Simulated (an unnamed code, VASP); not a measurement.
# Cross-check of C (Diamond) between VASP and the unnamed code

Aim: how closely do two programs agree when they are given the same cell, functional and k mesh? The cell is taken from a series of runs on this material, whose earlier steps may have relaxed, scaled, displaced or heated it; both programs get it as it stands.

Main program and level: unnamed code; plane waves, with VASP 6.6.1 beside it; PBE.

### Step 1. Starting point

Symmetry: Fd-3m, No. 227, cubic system. The conventional cell has a = 3.585 Å, b = 3.585 Å, c = 3.585 Å, α = 90.00°, β = 90.00°, γ = 90.00°. Nearest to C lie 4 C at 1.55 Å.

### Step 2. VASP: single point, PBE, pair 1

A single point takes one fixed geometry, so differences don't come from the geometry; what else differs is listed under the comparison.

Lines of VASP's logs that name or quote its potential files are left out.

INCAR

```
SYSTEM = C
PREC = Accurate
ENCUT = 600
EDIFF = 1E-06
NELM = 120
ISMEAR = -1
SIGMA = 0.02
LREAL = .FALSE.
ALGO = Normal
GGA = PE
NBANDS = 10
LORBIT = 11
LWAVE = .FALSE.
LCHARG = .FALSE.
ISIF = 2
LASPH = .TRUE.
GGA_COMPAT = .FALSE.
EFERMI = MIDGAP
```

POSCAR

```
C
1.0
    0.0000000000      1.7922868500      1.7922868500
    1.7922868500      0.0000000000      1.7922868500
    1.7922868500      1.7922868500      0.0000000000
C
2
Direct
    0.0000000000      0.0000000000      0.0000000000
    0.2500000000      0.2500000000      0.2500000000
```

KPOINTS

```
Automatic mesh
0
Gamma
12 12 12
0 0 0
```

The projector-augmented-wave data sets are C (PBE family, release 64).

Run with:

```bash
> mpirun -np 1 vasp_std
```

Numbers of over 12 decimals in the logs are rounded to 6 here.

Log:

```text
[banner, memory and clock lines left out]
running    1 mpi-ranks, on    1 nodes
 distrk:  each k-point on    1 cores,    1 groups
 distr:  one band on    1 cores,    1 groups

 POSCAR found type information on POSCAR C
 POSCAR found :  1 types and       2 ions
 LDA part: xc-table for (Slater+PW92), standard interpolation
 POSCAR, INCAR and KPOINTS ok, starting setup
 FFT: planning ... GRIDC
 FFT: planning ... GRID_SOFT
 FFT: planning ... GRID
 WAVECAR not read
 entering main loop
       N       E                     dE             d eps       ncg     rms          rms(c)
DAV:   1     0.232227569751E+01    0.23223E+01   -0.52976E+03  1456   0.881E+02
DAV:   2    -0.183743665816E+02   -0.20697E+02   -0.19679E+02  2058   0.132E+02
DAV:   3    -0.187973891969E+02   -0.42302E+00   -0.42196E+00  1700   0.153E+01
DAV:   4    -0.187982570232E+02   -0.86783E-03   -0.86779E-03  1560   0.805E-01
DAV:   5    -0.187982580576E+02   -0.10345E-05   -0.10345E-05  1660   0.287E-02    0.542E+00
DAV:   6    -0.183413361902E+02    0.45692E+00   -0.25468E-01  1502   0.377E+00    0.323E+00
DAV:   7    -0.181874787220E+02    0.15386E+00   -0.30940E-01  1566   0.422E+00    0.727E-01
DAV:   8    -0.181891802909E+02   -0.17016E-02   -0.76004E-03  1494   0.702E-01    0.426E-02
DAV:   9    -0.181892159283E+02   -0.35637E-04   -0.64072E-05  1782   0.686E-02    0.232E-02
DAV:  10    -0.181892362441E+02   -0.20316E-04   -0.16043E-05  1488   0.383E-02    0.489E-03
DAV:  11    -0.181892362611E+02   -0.17023E-07   -0.19865E-07  1272   0.444E-03
   1 F= -.18189236E+02 E0= -.18189236E+02  d E =0.000000E+00
```

OUTCAR, selected parts (step 2):

```text
ion  position               nearest neighbor table
   1  0.000  0.000  0.000-   2 1.55   2 1.55   2 1.55   2 1.55
   2  0.250  0.250  0.250-   1 1.55   1 1.55   1 1.55   1 1.55

  LATTYP: Found a face centered cubic cell.
 ALAT       =     3.5845737000

 Subroutine GETGRP returns: Found 48 space group operations
 (whereof 24 operations were pure point group operations)

The static configuration has the point symmetry T_d .
 The point group associated with its full space group is O_h .

 Found     72 irreducible k-points:

   k-points           NKPTS =     72   k-points in BZ     NKDIM =     72   number of bands    NBANDS=     10

   dimension x,y,z NGX =    20 NGY =   20 NGZ =   20
   dimension x,y,z NGXF=    40 NGYF=   40 NGZF=   40

   ENCUT  =  600.0 eV  44.10 Ry    6.64 a.u.   5.06  5.06  5.06*2*pi/ulx,y,z

   NELECT =       8.0000    total number of electrons

 k-points in reciprocal lattice and weights: Automatic mesh
   0.00000000  0.00000000  0.00000000       0.001
   0.08333333  0.00000000  0.00000000       0.005
   0.16666667  0.00000000  0.00000000       0.005
   0.25000000  0.00000000  0.00000000       0.005
   0.33333333  0.00000000  0.00000000       0.005
   0.41666667  0.00000000  0.00000000       0.005
   0.50000000  0.00000000  0.00000000       0.002
   0.08333333  0.08333333  0.00000000       0.003
   0.16666667  0.08333333  0.00000000       0.014
[...]
-0.33333333  0.50000000  0.16666667       0.007
  -0.25000000  0.50000000  0.25000000       0.003

 average (electrostatic) potential at core
       1 -45.6028       2 -45.6028

 E-fermi :  11.5729

 k-point     1 :       0.0000    0.0000    0.0000
  band No.  band energies     occupation
      1     -11.7635      2.00000
      2       9.5129      2.00000
      3       9.5129      2.00000
      4       9.5129      2.00000
      5      15.0622      0.00000
      6      15.0622      0.00000
      7      15.0622      0.00000
      8      22.5028      0.00000
      9      28.6179      0.00000
    ...

 k-point     2 :       0.0833    0.0000    0.0000
  band No.  band energies     occupation
      1     -11.5730      2.00000
      2       8.3016      2.00000
      3       9.1959      2.00000
      4       9.1959      2.00000
      5      15.4781      0.00000
      6      15.4781      0.00000
      7      15.7590      0.00000
      8      22.6787      0.00000
      9      28.9364      0.00000
    ...

 k-point     3 :       0.1667    0.0000    0.0000
  band No.  band energies     occupation
      1     -11.0043      2.00000
      2       5.7985      2.00000
      3       8.5060      2.00000
      4       8.5060      2.00000
      5      16.3836      0.00000
      6      16.3836      0.00000
      7      16.8103      0.00000
      8      23.1870      0.00000
      9      29.6034      0.00000
    ...

  Total       -0.3346450     -0.3346450     -0.3346450     -0.0000000      0.0000000     -0.0000000
  in kB      -46.5631484    -46.5631484    -46.5631484     -0.0000000      0.0000000     -0.0000000
  external PRESSURE =     -46.5631484 kB  Pullay stress =       0.0000000 kB

  energy-cutoff  :      600.00
  volume of cell :       11.51
      direct lattice vectors                 reciprocal lattice vectors
     0.000000000  1.792286850  1.792286850    -0.278973201  0.278973201  0.278973201
     1.792286850  0.000000000  1.792286850     0.278973201 -0.278973201  0.278973201
     1.792286850  1.792286850  0.000000000     0.278973201  0.278973201 -0.278973201

 POSITION                                       TOTAL-FORCE (eV/Angst)
 -----------------------------------------------------------------------------------
      0.00000      0.00000      0.00000         0.000000      0.000000      0.000000
      0.89614      0.89614      0.89614        -0.000000     -0.000000     -0.000000
 -----------------------------------------------------------------------------------
    total drift:                                0.000000      0.000000      0.000000

  FREE ENERGIE OF THE ION-ELECTRON SYSTEM (eV)
  ---------------------------------------------------
  free  energy   TOTEN  =       -18.1892362611 eV

  energy  without entropy=      -18.1892362611  energy(sigma->0) =      -18.18923626

 total charge
# of ion       s       p       d       tot
------------------------------------------
    1        0.825   1.733   0.000   2.558
    2        0.825   1.733   0.000   2.558
--------------------------------------------------
tot          1.650   3.466   0.000   5.116

[... 3 further parts left out ...]
```

The run ends at a pressure of -4.66 GPa.

### Step 3. The unnamed code: single point, PBE, pair 1

The unnamed code runs on its PAW soft_1 files.

The same cell, functional, mesh and smearing now go to the unnamed code, which takes its cutoff from its data sets.

input.yaml

```yaml
crystal:
  lattice:
    - [0.0, 1.79228685, 1.79228685]
    - [1.79228685, 0.0, 1.79228685]
    - [1.79228685, 1.79228685, 0.0]
  atoms:
    - { symbol: C, position: [0.0, 0.0, 0.0] }
    - { symbol: C, position: [0.25, 0.25, 0.25] }
kpoints:
  mp_grid: { grid: [12, 12, 12] }
  band_path:
    path:
      - [0.0, 0.0, 0.0]
      - [0.5, 0.0, 0.5]
      - [0.625, 0.25, 0.625]
      - [0.375, 0.375, 0.75]
      - [0.5, 0.5, 0.5]
      - [0.5, 0.25, 0.75]
      - [0.35, 0.0, 0.35]
    npoints: 1
hamiltonian:
  xc: pbe
  pseudopotentials: { kind: paw, paw: { folder: soft_1 } }
scf:
  occupations: { method: fermi_dirac, width: 0.02 }
  n_extra_bands: 4
output:
  eigenvalues: true
  forces: true
  stress: true
```

Run with:

```bash
> dft run input.yaml --threads 3 --pin off --max-ram 92160MiB --backend cuda --events-out ev --progress --plain --runs-dir out --devices 1 --max-vram 13GiB
```

Log:

```text
scf.n_extra_bands = 4 over 4 filled bands (N_el = 8.0): the run solves 8 bands
GPUs: using 1 of 1 available (devices: 1).
Engine: dft, x86_64-unknown-linux-gnu
Pseudopotentials: kind: paw
Pseudopotential: C, paw, valence charge 4, recommended cutoff 420 eV (normal), soft_1/C.paw
Functional definition: PBE
  parameter kappa = 0.804
  parameter beta = 0.066725
  exchange = pbe_x(kappa = kappa, mu = beta*pi^2/3)
  correlation = pbe_c(beta = beta)
device memory: the entry about to start is reckoned to put 1.2 GiB on a device that reports 30.2 GiB free (of which the cap on the GPU budget leaves the run 13.0 GiB)
GPU FFT provider: cuFFT
GPU libraries: cuBLAS 13.8.2, cuFFT 12.4.0, cuSOLVER 12.3.4
Crystal: 2 atoms, lattice volume = 11.515 Å³
Basis set: ecut = 420 eV, 229 PW (Γ), exchange–correlation on 36×36×36 points (8 copies of the dense FFT grid, shifted against one another)
Bands: 8, of which v1, the nominal top of the filled ones, is band 4 counted from 1 (3 counted from 0)
Symmetry: 48 space group operations
Space group: Fd-3m (ITA 227), of the structure as read, at distance tolerance 2.3e-5 Å
k-points: 72 of 1728
Non-local potential: C, projectors of the file, l = 0: 2, l = 1: 2, l = 2: 1
PAW form: soft (Blöchl's): semilocal exchange-correlation on the pseudo side does not see the compensation charge
PAW one-centre angular grid: C, 110 points (default); XC on 64 Gauss nodes
Initial density: superposition of atomic densities (chi_scale 0.1, normalization cell)
Initial wavefunctions: pseudopotential atomic-orbital guess
GPU buffer pool allocated for 5832 grid points (all kernels)
GPU transforms: local potential and band sums: pruned to the plane-wave sphere, on 18×18×18
Functional: x = pbe(κ = 0.804, μ = 0.219515), c = pbe(β = 0.066725)
SCF iter   1: F=—  HF=-502.142070 eV  |F-HF|=—  |Δ(HF+E_count)|=         —  Δρ=1.35e-1  dr2=1.49e0  ethr=3.10e-3  ⟨swp⟩=4.4  Hψ=3842  notcnv=0
preconditioner: auto → none  [insulator: Δε(μ)=4.746 eV  Ē_g=19.392 eV  σ=0.020 eV  W_gap=1.00  n_scr=0 (ndim 8)  ℏωp=31.0 eV  f_vac=0.000  D(μ)=0.00/eV (n_scr^D=0)  ε∞_Penn≈3.5]
SCF iter   2: F=—  HF=-501.683720 eV  |F-HF|=—  |Δ(HF+E_count)|=   4.58e-1  Δρ=5.89e-2  dr2=2.69e-1  ethr=3.10e-3  ⟨swp⟩=2.9  Hψ=1676  notcnv=0
SCF iter   3: F=—  HF=-501.612353 eV  |F-HF|=—  |Δ(HF+E_count)|=   7.14e-2  Δρ=3.85e-3  dr2=6.44e-4  ethr=3.10e-3  ⟨swp⟩=3.0  Hψ=1152  notcnv=0
SCF iter   4: F=—  HF=-501.612948 eV  |F-HF|=—  |Δ(HF+E_count)|=   5.94e-4  Δρ=3.20e-4  dr2=3.76e-6  ethr=8.05e-6  ⟨swp⟩=2.3  Hψ=1122  notcnv=0
SCF iter   5: F=—  HF=-501.612940 eV  |F-HF|=—  |Δ(HF+E_count)|=   7.44e-6  Δρ=2.66e-5  dr2=2.64e-8  ethr=4.69e-8  ⟨swp⟩=2.2  Hψ=811  notcnv=0
SCF iter   6: F=-501.612940 eV  HF=-501.612940 eV  |F-HF|=1.07e-11  |Δ(HF+E_count)|=   5.90e-8  Δρ=7.24e-7  dr2=2.70e-11  ethr=3.30e-10  ⟨swp⟩=2.0  Hψ=1980  notcnv=0
SCF 1 converged in 6 iterations: F = -501.612940 eV  dr2 = 2.70e-11
  greatest PAW one-centre occupation: 0.644 electrons in one spin orbital (limit 2), on the C atom at site 1 (counted from 0), in its partial waves of l = 0
device memory: the entry about to start is reckoned to put 0.6 GiB on a device that reports 34.1 GiB free (of which the cap on the GPU budget leaves the run 13.0 GiB)
NSCF: frozen V_eff on 7 k-points
SCF converged after 6 iterations
Free energy (F): -501.612940 eV
Harris-Foulkes:  -501.612940 eV  (|F-HF|=1.07e-11)
Internal energy: -501.612940 eV  (E = F + TS)
E sigma→0 (E₀):  -501.612940 eV
Fermi energy:    15.134089 eV
--- Per-component energies (eV) ---
  E_band       = 33.514025
  E_kinetic    = 178.759489
  E_local      = -111.545881  (includes V_loc(G=0)·N_el)
  E_nonlocal   = 45.714607
  E_hartree    = 26.676230
  E_xc         = -95.167216
  E_vxc        = -117.514759  (∫ρ·V_xc dr)
  E_paw        = -199.819999  (= ΣΔE_a)
  E_vpaw       = -15.251889  (= ΣTr[D̂ρ^β])
  E_aug_tail   = 0.000043  (compensation charges beyond the density's cutoff)
  E_ewald      = -346.230212
  E_smearing   = -0.000000  (= −TS)
  E_closure    = 0.000000  (closes the sum)
  Σ components = -501.612940   (vs F -501.612940, Δ=0.00e0)
--- Forces (eV/Å), atoms counted from 1 ---
  atom   1  C     -0.00000000     0.00000000     0.00000000
  atom   2  C     -0.00000000     0.00000000     0.00000000
  max |Σ_I F_I| component: 2.59e-16 eV/Å
--- Stress (GPa, compression-positive) ---
       -4.600384      -0.000000       0.000000
        0.000000      -4.600384      -0.000000
        0.000000      -0.000000      -4.600384
  P = ⅓ Tr σ = -4.6004 GPa (-46.004 kbar)
--- Band table (eV; the first three rows and the last of 72) ---
  k-point 0: bands = ["-8.2093", "13.0783", "13.0783", "13.0783", "18.6290", "18.6290", "18.6290", "25.9901"]
  k-point 1: bands = ["-8.0189", "11.8661", "12.7595", "12.7595", "19.0442", "19.0442", "19.3241", "26.1676"]
  k-point 2: bands = ["-7.4501", "9.3619", "12.0686", "12.0686", "19.9485", "19.9485", "20.3689", "26.6841"]
  k-point 71: bands = ["1.1797", "1.1797", "4.8779", "4.8779", "23.6306", "23.6306", "25.1768", "25.1768"]
```

It took 10 s on 1 × NVIDIA H100 80GB HBM3 (shared by up to 6 runs) with 3 threads of AMD EPYC 7R13 (Zen 3), shared host; peak memory 0.87 GiB.

Reading the cycles: dr2 is the Hartree energy of the density residual (eV), the measure of convergence; HF is the Harris–Foulkes estimate of the energy, which meets the free energy F at convergence.

### Step 4. Differences

Known differences besides the potentials themselves: the cutoff is 420 eV in the unnamed code and 600 eV in VASP. Total energies have different zeros and are not compared.

Compared:

| quantity | unnamed code | VASP | difference |
| --- | --- | --- | --- |
| pressure (GPa) | -4.60 | -4.66 | +0.06 |
| gap on the k mesh (eV) | 4.126 | 4.120 | +0.006 |

A gap on the mesh is an upper bound, since the band edges may lie between its points.

### Step 5. VASP: single point, PBE, pair 2

With cell and atoms fixed, the geometry can't cause a difference; cores, projectors, grids and the points listed under the comparison can. The cell compared in this pair holds 12.40 Å³, against 11.51 Å³ for the pair before.

INCAR is that of step 2.

POSCAR

```
C
1.0
    0.0000000000      1.8368711000      1.8368711000
    1.8368711000      0.0000000000      1.8368711000
    1.8368711000      1.8368711000      0.0000000000
C
2
Direct
    0.0000000000      0.0000000000      0.0000000000
    0.2500000000      0.2500000000      0.2500000000
```

KPOINTS is that of step 2.

Run with:

```bash
> mpirun -np 1 vasp_std
```

Log:

```text
[... set-up lines as in an earlier step ...]
 entering main loop
       N       E                     dE             d eps       ncg     rms          rms(c)
DAV:   1     0.228572762206E+01    0.22857E+01   -0.51223E+03  1456   0.878E+02
DAV:   2    -0.181520463506E+02   -0.20438E+02   -0.19676E+02  1918   0.130E+02
DAV:   3    -0.185667331755E+02   -0.41469E+00   -0.41367E+00  1728   0.152E+01
DAV:   4    -0.185676960791E+02   -0.96290E-03   -0.96285E-03  1584   0.830E-01
[...]
DAV:   9    -0.180886743516E+02   -0.43950E-04   -0.65642E-05  1734   0.690E-02    0.219E-02
DAV:  10    -0.180886942279E+02   -0.19876E-04   -0.17173E-05  1508   0.385E-02    0.452E-03
DAV:  11    -0.180886942166E+02    0.11290E-07   -0.19899E-07  1244   0.433E-03
   1 F= -.18088694E+02 E0= -.18088694E+02  d E =0.000000E+00
```

From OUTCAR (step 5):

```text
  Total       -2.4316337     -2.4316337     -2.4316337     -0.0000000      0.0000000     -0.0000000
  in kB     -314.2987747   -314.2987747   -314.2987747     -0.0000000      0.0000000     -0.0000000
  external PRESSURE =    -314.2987747 kB  Pullay stress =       0.0000000 kB

 POSITION                                       TOTAL-FORCE (eV/Angst)
 -----------------------------------------------------------------------------------
      0.00000      0.00000      0.00000        -0.000000     -0.000000     -0.000000
      0.91844      0.91844      0.91844         0.000000      0.000000      0.000000
 -----------------------------------------------------------------------------------
    total drift:                               -0.000000     -0.000000      0.000000

  FREE ENERGIE OF THE ION-ELECTRON SYSTEM (eV)
  ---------------------------------------------------
  free  energy   TOTEN  =       -18.0886942166 eV

  energy  without entropy=      -18.0886942166  energy(sigma->0) =      -18.08869422

[... 1 part as in an earlier step ...]

[... 2 further parts left out ...]
[key lines of the parts left out:]
E-fermi :  10.4654
```

The run ends at a pressure of -31.43 GPa.

(Part 1 of 2 ends here.)

[Lines on the potential files, build, host, timing and source positions are cut from VASP's logs without a mark.]

[Logs are printed without paths, hosts, clocks, repeated set-up lines and the standing remarks that a program may print on its own settings, such as how far it seeks lower states.]

[Hosts, paths, dates, database ids (printed as entryN), source tags and the programs' standing remarks are cut or masked in the printed files.]

[VASP runs that did not converge can be left out without a line of their own.]
